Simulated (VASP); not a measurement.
# Si (I4/mmm) in VASP: notebook

The runs below take Si through single point, with PBEsol.

Everything below comes from runs of VASP 6.6.1. Logs are shortened: lines on timing, memory, paths and dates and some standing lists are left out, and cuts for length are marked.

## Step 1: The cell of the first run

The structure is tetragonal, space group I4/mmm (No. 139). Conventional cell: a = 3.243 Å, b = 3.243 Å, c = 2.394 Å, α = 90.00°, β = 90.00°, γ = 90.00°. Si (site symmetry 4/mmm) has 10 Si at 2.39 to 2.59 Å within 3.2 Å.

## Step 2: Single point, PBEsol (strained)

The input, INCAR:

```
SYSTEM = Si
PREC = Accurate
ENCUT = 520
EDIFF = 1E-6
ISMEAR = 0
SIGMA = 0.1
LREAL = .FALSE.
LASPH = .TRUE.
NELM = 60
ALGO = Normal
ISIF = 2
LWAVE = .FALSE.
LCHARG = .FALSE.
GGA = PS
NBANDS = 8
```

The input, KPOINTS:

```
Automatic mesh
0
G
  18 18 18
  0 0 0
```

The input, POSCAR:

```
Si
1.0
   -1.6215461107      1.6215461107      1.1971430750
    1.6215461107     -1.6215461107      1.1971430750
    1.6215461107      1.6215461107     -1.1971430750
Si
1
Direct
    0.0000000000      0.0000000000      0.0000000000
```

Potentials or basis: VASP PAW PBE potentials, release 64 (Si).

The run is started by

```sh
> cat potpaw_PBE.64/Si/POTCAR > POTCAR
> mpirun -np 1 vasp_std > vasp.out
```

OUTCAR:

```text
SYSTEM = Si
   PREC = Accurate
   ENCUT = 520
   EDIFF = 1E-6
   ISMEAR = 0
   LREAL = .FALSE.
   LASPH = .TRUE.
   NELM = 60
   ISIF = 2
   GGA = PS

 ion  position               nearest neighbor table
   1  0.000  0.000  0.000-

  LATTYP: Found a body centered tetragonal cell.
 ALAT       =     3.2430922214
 C/A-ratio  =     0.7382726073

  Lattice vectors:

 A1 = (  -1.6215461107,   1.6215461107,   1.1971430750)
 A2 = (   1.6215461107,  -1.6215461107,   1.1971430750)
 A3 = (   1.6215461107,   1.6215461107,  -1.1971430750)

Analysis of symmetry for initial positions (statically):
=====================================================================
 Subroutine PRICEL returns:
 Original cell was already a primitive cell.

 Routine SETGRP: Setting up the symmetry group for a
 body centered tetragonal supercell.

 Subroutine GETGRP returns: Found 16 space group operations
 (whereof 16 operations were pure point group operations)
 out of a pool of 16 trial point group operations.

The static configuration has the point symmetry D_4h.

Analysis of symmetry for dynamics (positions and initial velocities):
=====================================================================
 Subroutine PRICEL returns:
 Original cell was already a primitive cell.

 Routine SETGRP: Setting up the symmetry group for a
 body centered tetragonal supercell.

 Subroutine GETGRP returns: Found 16 space group operations
 (whereof 16 operations were pure point group operations)
 out of a pool of 16 trial point group operations.

The dynamic configuration has the point symmetry D_4h.

 Subroutine INISYM returns: Found 16 space group operations
 (whereof 16 operations are pure point group operations),
 and found     1 'primitive' translations

----------------------------------------------------------------------------------------

                                     Primitive cell

  volume of cell :      12.5911

  direct lattice vectors                    reciprocal lattice vectors
    -1.621546111  1.621546111  1.197143075     0.000000000  0.308347692  0.417661022
     1.621546111 -1.621546111  1.197143075     0.308347692  0.000000000  0.417661022
     1.621546111  1.621546111 -1.197143075     0.308347692  0.308347692  0.000000000

  length of vectors
     2.586885216  2.586885216  2.586885216     0.519152221  0.519152221  0.436069487

  position of ions in fractional coordinates (direct lattice)
[... 73 lines left out ...]
   LSORBIT =      F    spin-orbit coupling
   LASPH  =      T    aspherical Exc in radial PAW
   ENCUT  =  520.0 eV  38.22 Ry    6.18 a.u.   4.81  4.81  4.81*2*pi/ulx,y,z
   NELM   =     60;   NELMIN=  2; NELMDL= -5     # of ELM steps
   EDIFF  = 0.1E-05   stopping-criterion for ELM
   LREAL  =      F    real-space projection
   EDIFFG = 0.1E-04   stopping-criterion for IOM
   NSW    =      0    number of steps for IOM
   IBRION =     -1    ionic relax: 0-MD 1-quasi-New 2-CG
   NFREE  =      0    steps in history (QN), initial steepest desc. (CG)
   ISIF   =      2    stress and relaxation
   ISYM   =      2    0-nonsym 1-usesym 2-fastsym
   POTIM  = 0.5000    time-step for ionic-motion
   TEBEG  =    0.0;   TEEND  =   0.0 temperature during run
   PSTRESS=    0.0 pullay stress
   NELECT =       4.0000    total number of electrons
   NUPDOWN=      -1.0000    fix difference up-down
   EMIN   =  10.00;   EMAX   =-10.00  energy-range for DOS
   EFERMI =   0.00;   METHOD = LEGACY
   ISMEAR =     0;   SIGMA  =   0.10  broadening in eV -4-tet -1-fermi 0-gaus
   EFERMI_NEDOS =   21; number of points for ismear=-14 and -15
   IALGO  =     38    algorithm
   IMIX   =      4    mixing-type and parameters
     AMIX     =   0.40;   BMIX     =  1.00
     AMIX_MAG =   1.60;   BMIX_MAG =  1.00
  volume/ion in A,a.u.               =      12.59        84.97
  Fermi-wavevector in a.u.,A,eV,Ry     =   1.117052  2.110922 16.977411  1.247805
  Thomas-Fermi vector in A             =   2.253671
   LORBIT       =      0    0 simple, 1 ext, 2 COOP (PROOUT), +10 PAW based schemes
   GGA     = PS    functional components
   LHFCALC =     F    Hartree Fock is set to
   AEXX    =    0.0000 exact exchange contribution
   IVDW    =     0    specifies the selected vdW correction
   LEPSILON=     F    determine dielectric tensor
   LRPA    =     F    only Hartree local field effects (RPA)
 non-spin polarized calculation
 Gauss-broadening in eV      SIGMA  =   0.10
  energy-cutoff  :      520.00
  volume of cell :       12.59
 maximum number of plane-waves:       352
   NGX =  9   NGY =  9   NGZ =  9

 number of electron       4.0000000 magnetization

 Free energy of the ion-electron system (eV)
  ---------------------------------------------------
  ext. energy  EPLUGINS =         0.00000000
  ---------------------------------------------------
  free energy    TOTEN  =        -5.29986570 eV

  energy without entropy =       -5.29871823  energy(sigma->0) =       -5.29929197

 E-fermi :  11.9702     XC(G=0): -11.7870

 val. band max:       11.9493838854   @ k =  -0.2778  -0.2778   0.1667
 cond. band min:      11.9883350181   @ k =  -0.3889   0.0556  -0.0000
 fundamental gap:      0.0389511327
 Fermi energy:        11.9702120467

 k-point     1 :       0.0000    0.0000    0.0000
  band No.  band energies     occupation
      1      -3.8061      2.00000
      2      20.5060      0.00000
      3      21.7543      0.00000
      4      21.7543      0.00000
      5      23.9088      0.00000
      6      29.4760      0.00000
      7      29.8696      0.00000
      8      29.8696      0.00000
[... 243 lines left out ...]
 k-point    24 :      -0.2222    0.0556    0.0000
  band No.  band energies     occupation
      1      -2.3863      2.00000
      2      16.1732      0.00000
      3      19.2777      0.00000
      4      20.7611      0.00000
      5      24.6611      0.00000
      6      26.8008      0.00000
      7      28.7959      0.00000
      8      31.1098      0.00000

 [... further k-points ...]
[... 5 lines left out ...]
  --------------------------------------------------------------------------------------
  -------------------------------------------------------------------------------------
  Total        0.9123137      0.9123137      2.0787222      0.0000000     -0.0000000     -0.0000000
  in kB      116.0887423    116.0887423    264.5101683      0.0000000     -0.0000000     -0.0000000
  external PRESSURE =     165.5625509 kB  Pullay stress =       0.0000000 kB

 VOLUME and BASIS-vectors are now :
 -----------------------------------------------------------------------------
  energy-cutoff  :      520.00
  volume of cell :       12.59
      direct lattice vectors                 reciprocal lattice vectors
    -1.621546111  1.621546111  1.197143075     0.000000000  0.308347692  0.417661022
     1.621546111 -1.621546111  1.197143075     0.308347692  0.000000000  0.417661022
     1.621546111  1.621546111 -1.197143075     0.308347692  0.308347692  0.000000000

 POSITION                                       TOTAL-FORCE (eV/Angst)
 -----------------------------------------------------------------------------------
      0.00000      0.00000      0.00000         0.000000      0.000000      0.000000
 -----------------------------------------------------------------------------------
    total drift:                                0.000000      0.000000     -0.000000

  FREE ENERGIE OF THE ION-ELECTRON SYSTEM (eV)
  ---------------------------------------------------
  free  energy   TOTEN  =        -5.2998656999 eV

  energy  without entropy=       -5.2987182332  energy(sigma->0) =       -5.29929197
```

OSZICAR:

```text
N       E                     dE             d eps       ncg     rms          rms(c)
DAV:   1    -0.288830002711E+01   -0.28883E+01   -0.18706E+03  8568   0.388E+02
DAV:   2    -0.532251585388E+01   -0.24342E+01   -0.23484E+01 11472   0.307E+01
DAV:   3    -0.533429399928E+01   -0.11778E-01   -0.11775E-01  8688   0.223E+00
DAV:   4    -0.533430315187E+01   -0.91526E-05   -0.91533E-05 12632   0.666E-02
DAV:   5    -0.533430315419E+01   -0.23132E-08   -0.10203E-08  8816   0.422E-04    0.383E+00
DAV:   6    -0.531220974727E+01    0.22093E-01   -0.55710E-03  9496   0.330E-01    0.214E+00
DAV:   7    -0.529993917746E+01    0.12271E-01   -0.10581E-02  9632   0.461E-01    0.149E-01
DAV:   8    -0.529986641073E+01    0.72767E-04   -0.93411E-05 11192   0.643E-02    0.127E-02
DAV:   9    -0.529986569991E+01    0.71082E-06   -0.13891E-06 10016   0.769E-03
   1 F= -.52998657E+01 E0= -.52992920E+01  d E =-.114747E-02
```

stdout:

```text
POSCAR found type information on POSCAR Si
 POSCAR found :  1 types and       1 ions
 scaLAPACK will be used
 -----------------------------------------------------------------------------
|                                                                             |
|                                                                             |
|     You enforced a specific xc type in the INCAR file but a different       |
|     I HOPE YOU KNOW WHAT YOU ARE DOING!                                     |
|                                                                             |
 -----------------------------------------------------------------------------

 LDA part: xc-table for (Slater+PW92), standard interpolation
 POSCAR, INCAR and KPOINTS ok, starting setup
 FFT: planning ... GRIDC
 FFT: planning ... GRID_SOFT
 FFT: planning ... GRID
 WAVECAR not read
 entering main loop
```

It took 22 s on 1 thread of Intel Xeon Platinum 8488C (Sapphire Rapids), shared host; peak memory 0.15 GiB.

Results:

| Item | Value |
| --- | --- |
| Free energy | -5.2999 eV |
| Pressure | 16.6 GPa |
| Band gap on the k mesh | zero (band 2 reaches 21.49 eV, above the bottom of band 3 at 8.67 eV) |

Levels at points of the mesh, in eV from the Fermi level:
```csv
k point,band 1,band 2,band 3,band 4,band 5
"(0.00, 0.00, 0.00)",-15.78,8.54,9.78,9.78,11.94
"(0.50, 0.00, 0.00)",-6.83,-5.59,5.28,5.88,6.55
"(0.50, 0.50, 0.00)",-9.59,-8.38,12.41,12.53,13.57
"(0.50, 0.50, 0.50)",-3.37,-3.37,-2.60,0.27,7.61
```

Caveat: the cell differs from its parent crystal (strained); the PAW data sets were made with another functional, which shifts forces and pressure a little.

## Step 3: Single point, PBEsol (strained)

The input, INCAR:

```
SYSTEM = Si
ALGO = Normal
EDIFF = 1E-6
ENCUT = 520
GGA = PS
ISIF = 2
ISMEAR = 0
LASPH = .True.
LCHARG = .False.
LREAL = .False.
LWAVE = .False.
NBANDS = 8
NELM = 100
PREC = Accurate
SIGMA = 0.1
```

The input, KPOINTS:

```
k-points
0
Gamma
  20 20 20
  0 0 0
```

The input, POSCAR:

```
Si
1.0
   -1.6592742680      1.6592742680      1.2277615242
    1.6592742680     -1.6592742680      1.2277615242
    1.6592742680      1.6592742680     -1.2277615242
Si
1
Direct
    0.0000000000      0.0000000000      0.0000000000
```

Potentials or basis: VASP PAW PBE potentials, release 64 (Si).

The run is started by

```sh
> cat potpaw_PBE.64/Si/POTCAR > POTCAR
> mpirun -np 1 vasp_std > vasp.out
```

Run time: 27 s. Hardware: 1 thread of Intel Xeon Platinum 8488C (Sapphire Rapids), shared host; peak memory 0.16 GiB.

The run converged. Its results:

```yaml
Free_energy: -5.3632 eV
Pressure: 6.3 GPa
Band_gap_on_the_k_mesh: zero (band 2 reaches 20.30 eV, above the bottom of band 3 at 7.73 eV)
```

Stress tensor (GPa, compression positive):
```
 3.58  0.00  0.00
 0.00  3.58  0.00
 0.00  0.00 11.60
```

Levels at points of the mesh, in eV from the Fermi level:
| k point | band 1 | band 2 | band 3 | band 4 | band 5 | band 6 |
| --- | --- | --- | --- | --- | --- | --- |
| (0.00, 0.00, 0.00) | -15.11 | 8.44 | 9.14 | 9.14 | 11.63 | 16.06 |
| (0.50, 0.00, 0.00) | -6.47 | -5.52 | 4.88 | 5.91 | 6.14 | 9.35 |
| (0.50, 0.50, 0.00) | -9.32 | -7.88 | 11.56 | 12.07 | 12.50 | 13.91 |
| (0.50, 0.50, 0.50) | -3.20 | -3.20 | -2.79 | 0.59 | 7.03 | 9.09 |

Caveat: the cell differs from its parent crystal (strained); the PAW data sets were made with another functional, which shifts forces and pressure a little.

## Step 4: Single point, PBEsol

This run uses another cell than the first one, of 13.98 Å³/atom, 1.110 times its volume.

The input, INCAR:

```
SYSTEM = Si
PREC = Accurate
ENCUT = 500
EDIFF = 1E-6
ISMEAR = 0
SIGMA = 0.1
LREAL = .FALSE.
LASPH = .TRUE.
NELM = 120
ALGO = Normal
ISIF = 2
LWAVE = .FALSE.
LCHARG = .FALSE.
GGA = PS
NBANDS = 8
GGA_COMPAT = .FALSE.
```

The input, KPOINTS:

```
regular mesh
0
G
  8 8 8
  0 0 0
```

The input, POSCAR:

```
Si
1.0
   -1.6269149300      1.6269149300      1.3203298500
    1.6269149300     -1.6269149300      1.3203298500
    1.6269149300      1.6269149300     -1.3203298500
Si
1
Direct
    0.0000000000      0.0000000000      0.0000000000
```

The run is started by

```sh
> cat potpaw_PBE.64/Si/POTCAR > POTCAR
> mpirun -np 1 vasp_std > vasp.out
```

Run time: 7.4 s. Hardware: 1 thread of Intel Xeon 8259CL, shared host; peak memory 0.12 GiB.

It converged, with:

- Free energy: -5.4300 eV
- Pressure: 1.4 GPa
- Band gap on the k mesh: zero (band 2 reaches 20.12 eV, above the bottom of band 3 at 7.77 eV)

Stress tensor (GPa, compression positive):
```
 3.88  0.00  0.00
 0.00  3.88  0.00
 0.00  0.00 -3.69
```

Levels at points of the mesh, in eV from the Fermi level:
```csv
k point,band 1,band 2,band 3,band 4,band 5,band 6,band 7
"(0.00, 0.00, 0.00)",-14.96,9.38,9.94,9.94,12.78,13.72,15.05
"(0.50, 0.00, 0.00)",-6.68,-6.29,4.61,6.09,6.37,9.10,18.57
"(0.50, 0.50, 0.00)",-8.75,-7.65,8.86,11.27,11.54,11.62,17.08
"(0.50, 0.50, 0.50)",-2.61,-2.61,-1.66,0.90,3.97,6.36,25.14
```

Caveat: the k points lie up to 0.38 Å⁻¹ apart; the PAW data sets were made with another functional, which shifts forces and pressure a little.

## Step 5: Summary

```csv
cell,k mesh,cutoff (eV),gap on the mesh (eV),pressure (GPa)
"a = 2.587 Å, angles 102.4, 102.4, 124.9°, 1 atom",18 × 18 × 18,520,none,16.6
"a = 2.648 Å, angles 102.4, 102.4, 124.8°, 1 atom",20 × 20 × 20,520,none,6.3
"a = 2.653 Å, angles 104.3, 104.3, 120.3°, 1 atom",8 × 8 × 8,500,none,1.4
```

Alike in all rows: task single point; level PBEsol; potentials or basis VASP PAW PBE potentials, release 64 (Si); no spin polarisation; smearing gaussian 0.1 eV.

Caveats: some runs use coarse meshes; the PAW data sets were made with another functional, which shifts forces and pressure a little.

Total energies depend on the potentials used, so only differences within one code and one set of settings carry meaning.
